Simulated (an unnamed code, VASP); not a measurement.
**Cross-check of LuH2 between VASP and the unnamed code**

Wanted: the spread between two codes on one cell, functional and k mesh. The cell is taken from a series of runs on this material, whose earlier steps may have relaxed, scaled, displaced or heated it; both programs get it as it stands.

Calculated with the unnamed code; plane waves, with VASP 6.6.1 beside it; BLYP with D3(BJ).

### Step 1. The starting structure

It takes space group Fm-3m (No. 225, cubic). The conventional cell has a = 5.033 Å, b = 5.033 Å, c = 5.033 Å, α = 90.00°, β = 90.00°, γ = 90.00°. Lu has 8 H at 2.18 Å nearest. Nearest to H lie 4 Lu at 2.18 Å. Farther neighbours are not listed.

### Step 2. The unnamed code: relaxation of cell and atoms, BLYP with D3(BJ)

The unnamed code runs on its default PAW (the set named soft_2) files.

The relaxed volume is the usual yardstick between codes: in a stiff, nearly cubic crystal its relative difference is about their pressure difference at one cell divided by the bulk modulus.

input.yaml

```yaml
crystal:
  lattice:
    - [0.0, 2.5165, 2.5165]
    - [2.5165, 0.0, 2.5165]
    - [2.5165, 2.5165, 0.0]
  atoms:
    - { symbol: Lu, position: [0.0, 0.0, 0.0] }
    - { symbol: H, position: [0.25, 0.25, 0.25] }
    - { symbol: H, position: [0.75, 0.75, 0.75] }
kpoints:
  mp_grid: { grid: [12, 12, 12] }
hamiltonian:
  xc: blyp
  dispersion: d3bj
scf:
  occupations: { method: gaussian, width: 0.1 }
output:
  forces: true
  stress: true
  eigenvalues: true
relax:
  adjacent_minimum: "off"
  f_tol: 0.005
  max_steps: 60
  cell: { stress_tol: 0.03 }
```

Launch:

```bash
$ dft run input.yaml --threads 4 --pin off --max-ram 8192MiB --backend cpu --events-out ev --progress --plain --runs-dir out
```

Numbers of over 12 decimals in the logs are rounded to 6 here.

Output:

```text
Engine: dft, aarch64-unknown-linux-gnu
Pseudopotentials: kind: paw
Pseudopotential: Lu, paw, valence charge 25, recommended cutoff 420 eV (normal), Lu.paw
Pseudopotential: H, paw, valence charge 1, recommended cutoff 420 eV (normal), H.paw
Functional definition: BLYP
  parameter beta = 0.0042
  parameter a = 0.04918
  parameter b = 0.132
  parameter c = 0.2533
  parameter d = 0.349
  exchange = b88_x(beta = beta)
  correlation = lyp_c(a = a, b = b, c = c, d = d)
Crystal: 3 atoms, lattice volume = 31.873 Å³
Basis set: ecut = 420 eV, 609 PW (Γ), exchange–correlation on 48×48×48 points (8 copies of the dense FFT grid, shifted against one another)
Bands: 18, of which v1, the nominal top of the filled ones, is band 14 counted from 1 (13 counted from 0)
Symmetry: 48 space group operations
Space group: Fm-3m (ITA 225), of the structure as read, at distance tolerance 3.2e-5 Å
k-points: 72 of 1728
Non-local potential: Lu, projectors of the file, l = 0: 3, l = 1: 2, l = 2: 2, l = 3: 3
Non-local potential: H, projectors of the file, l = 0: 2, l = 1: 1
PAW form: soft (Blöchl's): semilocal exchange-correlation on the pseudo side does not see the compensation charge
PAW frozen core: Lu, regenerated for the run's functional, and the local potential with it (the file was generated under x = pbe(κ = 0.804, μ = 0.219515), c = pbe(β = 0.066725))
PAW one-centre angular grid: Lu, 590 points (default); XC on 64 Gauss nodes
PAW one-centre angular grid: H, 110 points (default); XC on 64 Gauss nodes
Initial density: superposition of atomic densities (neutral atoms: chi_scale 0, normalization atom), corrected by the library's trained network
Initial wavefunctions: pseudopotential atomic-orbital guess
Functional: x = b88, c = lyp
SCF iter   1: F=—  HF=-14790.925765 eV  |F-HF|=—  |Δ(HF+E_count)|=         —  Δρ=1.11e-2  dr2=2.97e-2  ethr=1.77e-3  ⟨swp⟩=5.2  Hψ=7457  notcnv=0
preconditioner: auto → none  [insulator: Δε(μ)=0.280 eV  Ē_g=14.373 eV  σ=0.100 eV  W_gap=0.74  n_scr=14 (ndim 8)  ℏωp=32.9 eV  f_vac=0.000  D(μ)=0.48/eV (n_scr^D=0)  ε∞_Penn≈6.2]
SCF iter   2: F=—  HF=-14790.914973 eV  |F-HF|=—  |Δ(HF+E_count)|=   1.08e-2  Δρ=3.87e-3  dr2=3.96e-3  ethr=1.10e-4  ⟨swp⟩=2.5  Hψ=3166  notcnv=0  defer=24
SCF iter   3: F=—  HF=-14790.914093 eV  |F-HF|=—  |Δ(HF+E_count)|=   8.80e-4  Δρ=1.97e-3  dr2=7.87e-4  ethr=1.47e-5  ⟨swp⟩=3.4  Hψ=2938  notcnv=0  defer=24
SCF iter   4: F=—  HF=-14790.913295 eV  |F-HF|=—  |Δ(HF+E_count)|=   7.98e-4  Δρ=3.39e-4  dr2=3.03e-5  ethr=2.92e-6  ⟨swp⟩=3.4  Hψ=3584  notcnv=0  defer=25
SCF iter   5: F=—  HF=-14790.913249 eV  |F-HF|=—  |Δ(HF+E_count)|=   4.55e-5  Δρ=1.10e-4  dr2=2.72e-6  ethr=1.12e-7  ⟨swp⟩=2.3  Hψ=2394  notcnv=0  defer=25
SCF iter   6: F=—  HF=-14790.913249 eV  |F-HF|=—  |Δ(HF+E_count)|=   6.09e-7  Δρ=3.63e-5  dr2=2.06e-7  ethr=1.01e-8  ⟨swp⟩=2.8  Hψ=2728  notcnv=0  defer=25
SCF iter   7: F=-14790.913249 eV  HF=-14790.913249 eV  |F-HF|=1.54e-9  |Δ(HF+E_count)|=   1.79e-7  Δρ=2.44e-6  dr2=9.68e-10  ethr=3.70e-10  ⟨swp⟩=10.3  Hψ=8303  notcnv=0
SCF 1 converged in 7 iterations: F = -14790.913249 eV  dr2 = 9.68e-10
  greatest PAW one-centre occupation: 0.998 electrons in one spin orbital (limit 2), on the Lu atom at site 0 (counted from 0), in its partial waves of l = 0
relax step   1: F+E_penalty+E_count = -14790.91324900 eV  Δ(F+E_penalty+E_count) = +0.000e0 eV  max|allowed force component| = 3.614e-20 eV/Å  Δτ_max = 0.0000 Å  P = -4.852 GPa  Ω = 31.873 Å³  (7 SCF iters, dr2 threshold 1.00e-7 eV, accepted)
[...]
relax step   4: F+E_penalty+E_count = -14790.94225049 eV  Δ(F+E_penalty+E_count) = -7.673e-4 eV  max|allowed force component| = 4.578e-19 eV/Å  Δτ_max = 0.0000 Å  P = -0.021 GPa  Ω = 30.186 Å³  energy of the carried Pulay correction = +2.209e-3 eV  (5 SCF iters, dr2 threshold 3.00e-7 eV, accepted)
[...]
relax step   5: F+E_penalty+E_count = -14790.94023301 eV  Δ(F+E_penalty+E_count) = +2.017e-3 eV  max|allowed force component| = 4.578e-19 eV/Å  Δτ_max = 0.0000 Å  P = -0.056 GPa  Ω = 30.186 Å³  stress off target by 5.59e-2 GPa  SCF on the basis re-selected at this cell (its energy is not comparable with the rows above)  (6 SCF iters)
[...]
relax step   6: F+E_penalty+E_count = -14790.94025997 eV  Δ(F+E_penalty+E_count) = -2.696e-5 eV  max|allowed force component| = 5.541e-19 eV/Å  Δτ_max = 0.0000 Å  P = -0.002 GPa  Ω = 30.169 Å³  energy of the carried Pulay correction = +2.398e-5 eV  (4 SCF iters, dr2 threshold 7.80e-9 eV, accepted)
[...]
relax step   7: F+E_penalty+E_count = -14790.94025997 eV  Δ(F+E_penalty+E_count) = -3.378e-9 eV  max|allowed force component| = 5.662e-19 eV/Å  Δτ_max = 0.0000 Å  P = -0.002 GPa  Ω = 30.169 Å³  stress off target by 1.85e-3 GPa  SCF on the basis re-selected at this cell (its energy is not comparable with the rows above)  (6 SCF iters)
basis re-selected at this cell: Δ(F+E_penalty+E_count) = -3.378e-9 eV, ΔP = -0.000 GPa vs the last step (what re-selecting the basis moved, of the pressure what is left beyond the Pulay correction that the steps carried, after the strain that the cell walked since its last selection, with what the two solves' SCF thresholds leave and, on support functions, any second-order correction that the steps lacked; it is no m [...]
SCF converged after 6 iterations
Free energy (F): -14790.940260 eV
Harris-Foulkes:  -14790.940260 eV  (|F-HF|=9.09e-12)
Internal energy: -14790.937871 eV  (E = F + TS)
E sigma→0 (E₀):  -14790.939065 eV
Entropy (-TS):   -0.002389 eV (-0.796 meV/atom)
Fermi energy:    14.626816 eV
--- Per-component energies (eV) ---
  E_band       = 29.141233
  E_kinetic    = 452.376540
  E_local      = -6667.307356  (includes V_loc(G=0)·N_el)
  E_nonlocal   = 574.004387
  E_hartree    = 2798.112374
  E_xc         = -236.294363
  E_vxc        = -281.322104  (∫ρ·V_xc dr)
  E_paw        = -7402.149029  (= ΣΔE_a)
  E_vpaw       = 355.167657  (= ΣTr[D̂ρ^β])
  E_aug_tail   = -0.002637  (compensation charges beyond the density's cutoff)
  E_ewald      = -4308.345025
  E_disp       = -1.367768  (pairwise vdW)
  E_core_change = 0.035008  (= ΣΔE_core)
  E_smearing   = -0.002389  (= −TS)
  E_closure    = -0.000000  (closes the sum)
  Σ components = -14790.940260   (vs F -14790.940260, Δ=0.00e0)
--- Forces (eV/Å), atoms counted from 1 ---
  atom   1  Lu    -0.00000000    -0.00000000     0.00000000
  atom   2  H     -0.00000000     0.00000000    -0.00000000
  atom   3  H      0.00000000     0.00000000     0.00000000
  max |Σ_I F_I| component: 1.45e-19 eV/Å
--- Stress (GPa, compression-positive) ---
       -0.001847      -0.000000       0.000000
       -0.000000      -0.001847      -0.000000
        0.000000       0.000000      -0.001847
  P = ⅓ Tr σ = -0.0018 GPa (-0.018 kbar)
--- Band table (eV; the first three rows and the last of 72) ---
  k-point 0: bands = [... 10 lower, 9.7695, 9.7695, 13.8078, 16.0491, 16.0491, 16.0491, 18.9081, 18.9081]
  k-point 1: bands = [... 10 lower, 9.7634, 9.7697, 13.1299, 16.1446, 16.1446, 16.9300, 18.7968, 18.7968]
  k-point 2: bands = [... 10 lower, 9.7483, 9.7702, 12.1241, 16.3556, 16.3556, 18.4663, 18.6225, 18.6225]
  k-point 71: bands = [... 10 lower, 9.7307, 10.0273, 10.0273, 13.6218, 16.5612, 20.8228, 21.4448, 21.4448]
--- Relaxed structure (5 steps of the walk, 4 accepted, 2 SCFs on fresh bases) ---
  F+E_penalty+E_count = -14790.94025997 eV   max|allowed force component| = 5.662e-19 eV/Å   (the final SCF, on the basis selected at the relaxed cell)
  cell:  # Å, volume = 30.1692 Å³
    - [0, 2.470840, 2.470840]
    - [2.470840, 0, 2.470840]
    - [2.470840, 2.470840, 0]
  atoms:
    - { symbol: Lu, position: [0, 0, 0] }
    - { symbol: H, position: [0.250000, 0.250000, 0.250000] }
    - { symbol: H, position: [0.750000, 0.750000, 0.750000] }
```

It took 5.5 s on 4 threads of Arm Neoverse V2, shared host; peak memory 0.35 GiB.

### Step 3. VASP: relaxation of cell and atoms, BLYP with D3(BJ)

The same cell, functional (in two slightly different forms), mesh and smearing now go to VASP, with its own data sets.

Lines of VASP's logs that name or quote its potential files are left out.

INCAR

```
SYSTEM = LuH2
AGGAC    = 1.0          
AGGAX    = 1.0          
ALDAC    = 0.0          
ALDAX    = 1.0          
ALGO     = Normal         ! electronic algorithm
EDIFF    = 1E-6           ! SCF threshold, eV
EDIFFG   = -0.005         ! ionic threshold
ENCUT    = 600            ! plane-wave cutoff, eV
GGA      = B5             ! functional
IBRION   = 2              ! ionic algorithm
ISIF     = 3              ! what is computed and relaxed
ISMEAR   = 0              ! smearing method
IVDW     = 12             ! dispersion correction
LASPH    = .TRUE.         ! aspherical terms in the spheres
LCHARG   = .FALSE.        ! write CHGCAR
LREAL    = .FALSE.        ! projectors in reciprocal space
LWAVE    = .FALSE.        ! write WAVECAR
NELM     = 80             ! most SCF steps
NSW      = 80             ! ionic steps
PREC     = Accurate       ! precision mode
SIGMA    = 0.1            ! smearing width, eV
VDW_A1   = 0.4298       
VDW_A2   = 4.2359       
VDW_S6   = 1.0          
VDW_S8   = 2.6996
```

POSCAR

```
LuH2
1.0
    0.0000000000      2.5165000000      2.5165000000
    2.5165000000      0.0000000000      2.5165000000
    2.5165000000      2.5165000000      0.0000000000
Lu H
1 2
Direct
    0.0000000000      0.0000000000      0.0000000000
    0.2500000000      0.2500000000      0.2500000000
    0.7500000000      0.7500000000      0.7500000000
```

KPOINTS

```
k-points
0
G
  12 12 12
  0 0 0
```

Potentials, in the order of the species: Lu and H (PBE family, release 64).

Launch:

```bash
$ mpirun -np 1 vasp_std > vasp.out
```

Output:

```text
[banner, memory and clock lines left out]
POSCAR found type information on POSCAR LuH
 POSCAR found :  2 types and       3 ions
|                                                                             |
|                                                                             |
|     You enforced a specific xc type in the INCAR file but a different       |
|     [... a line on the potential file left out ...]
|     I HOPE YOU KNOW WHAT YOU ARE DOING!                                     |
|                                                                             |

 LDA part: xc-table for (Slater(with rela. corr.)+VWN5), standard interpolation
 POSCAR, INCAR and KPOINTS ok, starting setup
 FFT: planning ... GRIDC
 FFT: planning ... GRID_SOFT
 FFT: planning ... GRID
 WAVECAR not read
 entering main loop
N       E                     dE             d eps       ncg     rms          rms(c)
DAV:   1     0.977254483905E+02    0.97725E+02   -0.12256E+04  2968   0.564E+03
DAV:   2    -0.657460705899E+01   -0.10430E+03   -0.10292E+03  2500   0.383E+02
DAV:   3    -0.129496846465E+02   -0.63751E+01   -0.63365E+01  2968   0.844E+01
DAV:   4    -0.132335722106E+02   -0.28389E+00   -0.28336E+00  4076   0.127E+01
DAV:   5    -0.132360656081E+02   -0.24934E-02   -0.24926E-02  3178   0.131E+00    0.786E+00
DAV:   6    -0.124201698152E+02    0.81590E+00   -0.16813E+00  4183   0.292E+01    0.384E+00
DAV:   7    -0.122091415538E+02    0.21103E+00   -0.62187E-01  3752   0.105E+01    0.717E-01
DAV:   8    -0.122135471442E+02   -0.44056E-02   -0.99843E-02  3127   0.244E+00    0.259E-01
DAV:   9    -0.122146089822E+02   -0.10618E-02   -0.50475E-03  3981   0.119E+00    0.605E-02
DAV:  10    -0.122146579136E+02   -0.48931E-04   -0.81543E-04  3810   0.402E-01    0.497E-02
DAV:  11    -0.122146935253E+02   -0.35612E-04   -0.10355E-04  3066   0.101E-01    0.176E-02
DAV:  12    -0.122146889540E+02    0.45714E-05   -0.25043E-05  4351   0.992E-02    0.428E-03
DAV:  13    -0.122146891374E+02   -0.18345E-06   -0.31077E-06  2955   0.341E-02
   1 F= -.13505644E+02 E0= -.13504440E+02  d E =-.135056E+02
       N       E                     dE             d eps       ncg     rms          rms(c)
DAV:   1    -0.138515636096E+02   -0.16369E+01   -0.18055E+01  3953   0.984E+01    0.873E+00
DAV:   2    -0.123039241000E+02    0.15476E+01   -0.59164E+00  3683   0.643E+01    0.304E+00
DAV:   3    -0.121248510248E+02    0.17907E+00   -0.85063E-01  4148   0.107E+01    0.473E-01
DAV:   4    -0.121441430003E+02   -0.19292E-01   -0.12640E-01  4466   0.503E+00    0.422E-01
DAV:   5    -0.121722881428E+02   -0.28145E-01   -0.37352E-02  4704   0.202E+00    0.167E-01
DAV:   6    -0.121768853582E+02   -0.45972E-02   -0.95099E-03  4535   0.174E+00    0.291E-02
DAV:   7    -0.121770219665E+02   -0.13661E-03   -0.80828E-04  4351   0.312E-01    0.900E-03
DAV:   8    -0.121770297189E+02   -0.77524E-05   -0.54001E-05  3757   0.104E-01    0.387E-03
DAV:   9    -0.121770272738E+02    0.24451E-05   -0.20456E-06  2618   0.300E-02    0.488E-03
DAV:  10    -0.121770300080E+02   -0.27343E-05   -0.42784E-06  3022   0.475E-02    0.988E-04
DAV:  11    -0.121770300215E+02   -0.13497E-07   -0.92174E-07  2043   0.572E-03
   2 F= -.13526043E+02 E0= -.13524843E+02  d E =-.203996E-01
       N       E                     dE             d eps       ncg     rms          rms(c)
DAV:   1    -0.122071243389E+02   -0.30094E-01   -0.42106E-01  3965   0.149E+01    0.140E+00
DAV:   2    -0.121704855434E+02    0.36639E-01   -0.11539E-01  4233   0.117E+01    0.434E-01
DAV:   3    -0.121668434400E+02    0.36421E-02   -0.17107E-02  3908   0.108E+00    0.863E-02
DAV:   4    -0.121675634135E+02   -0.71997E-03   -0.21715E-03  4478   0.842E-01    0.794E-02
DAV:   5    -0.121684055574E+02   -0.84214E-03   -0.17039E-03  4670   0.507E-01    0.200E-02
DAV:   6    -0.121684244308E+02   -0.18873E-04   -0.64705E-05  3561   0.939E-02    0.101E-02
DAV:   7    -0.121684309033E+02   -0.64724E-05   -0.17007E-05  4033   0.395E-02    0.306E-03
DAV:   8    -0.121684306629E+02    0.24033E-06   -0.94650E-07  2173   0.264E-02
   3 F= -.13526388E+02 E0= -.13525188E+02  d E =-.207441E-01
[... lines that VASP prints between these steps are left out, but for these:]
 reached required accuracy - stopping structural energy minimisation
```

(Part 1 of 2 ends here.)

[Lines on the potential files, build, host, timing and source positions are cut from VASP's logs without a mark.]

[Logs are printed without paths, hosts, clocks, repeated set-up lines and the standing remarks that a program may print on its own settings, such as how far it seeks lower states.]

[Hosts, paths, dates, database ids (printed as entryN), source tags and the programs' standing remarks are cut or masked in the printed files.]

[VASP runs that did not converge can be left out without a line of their own.]
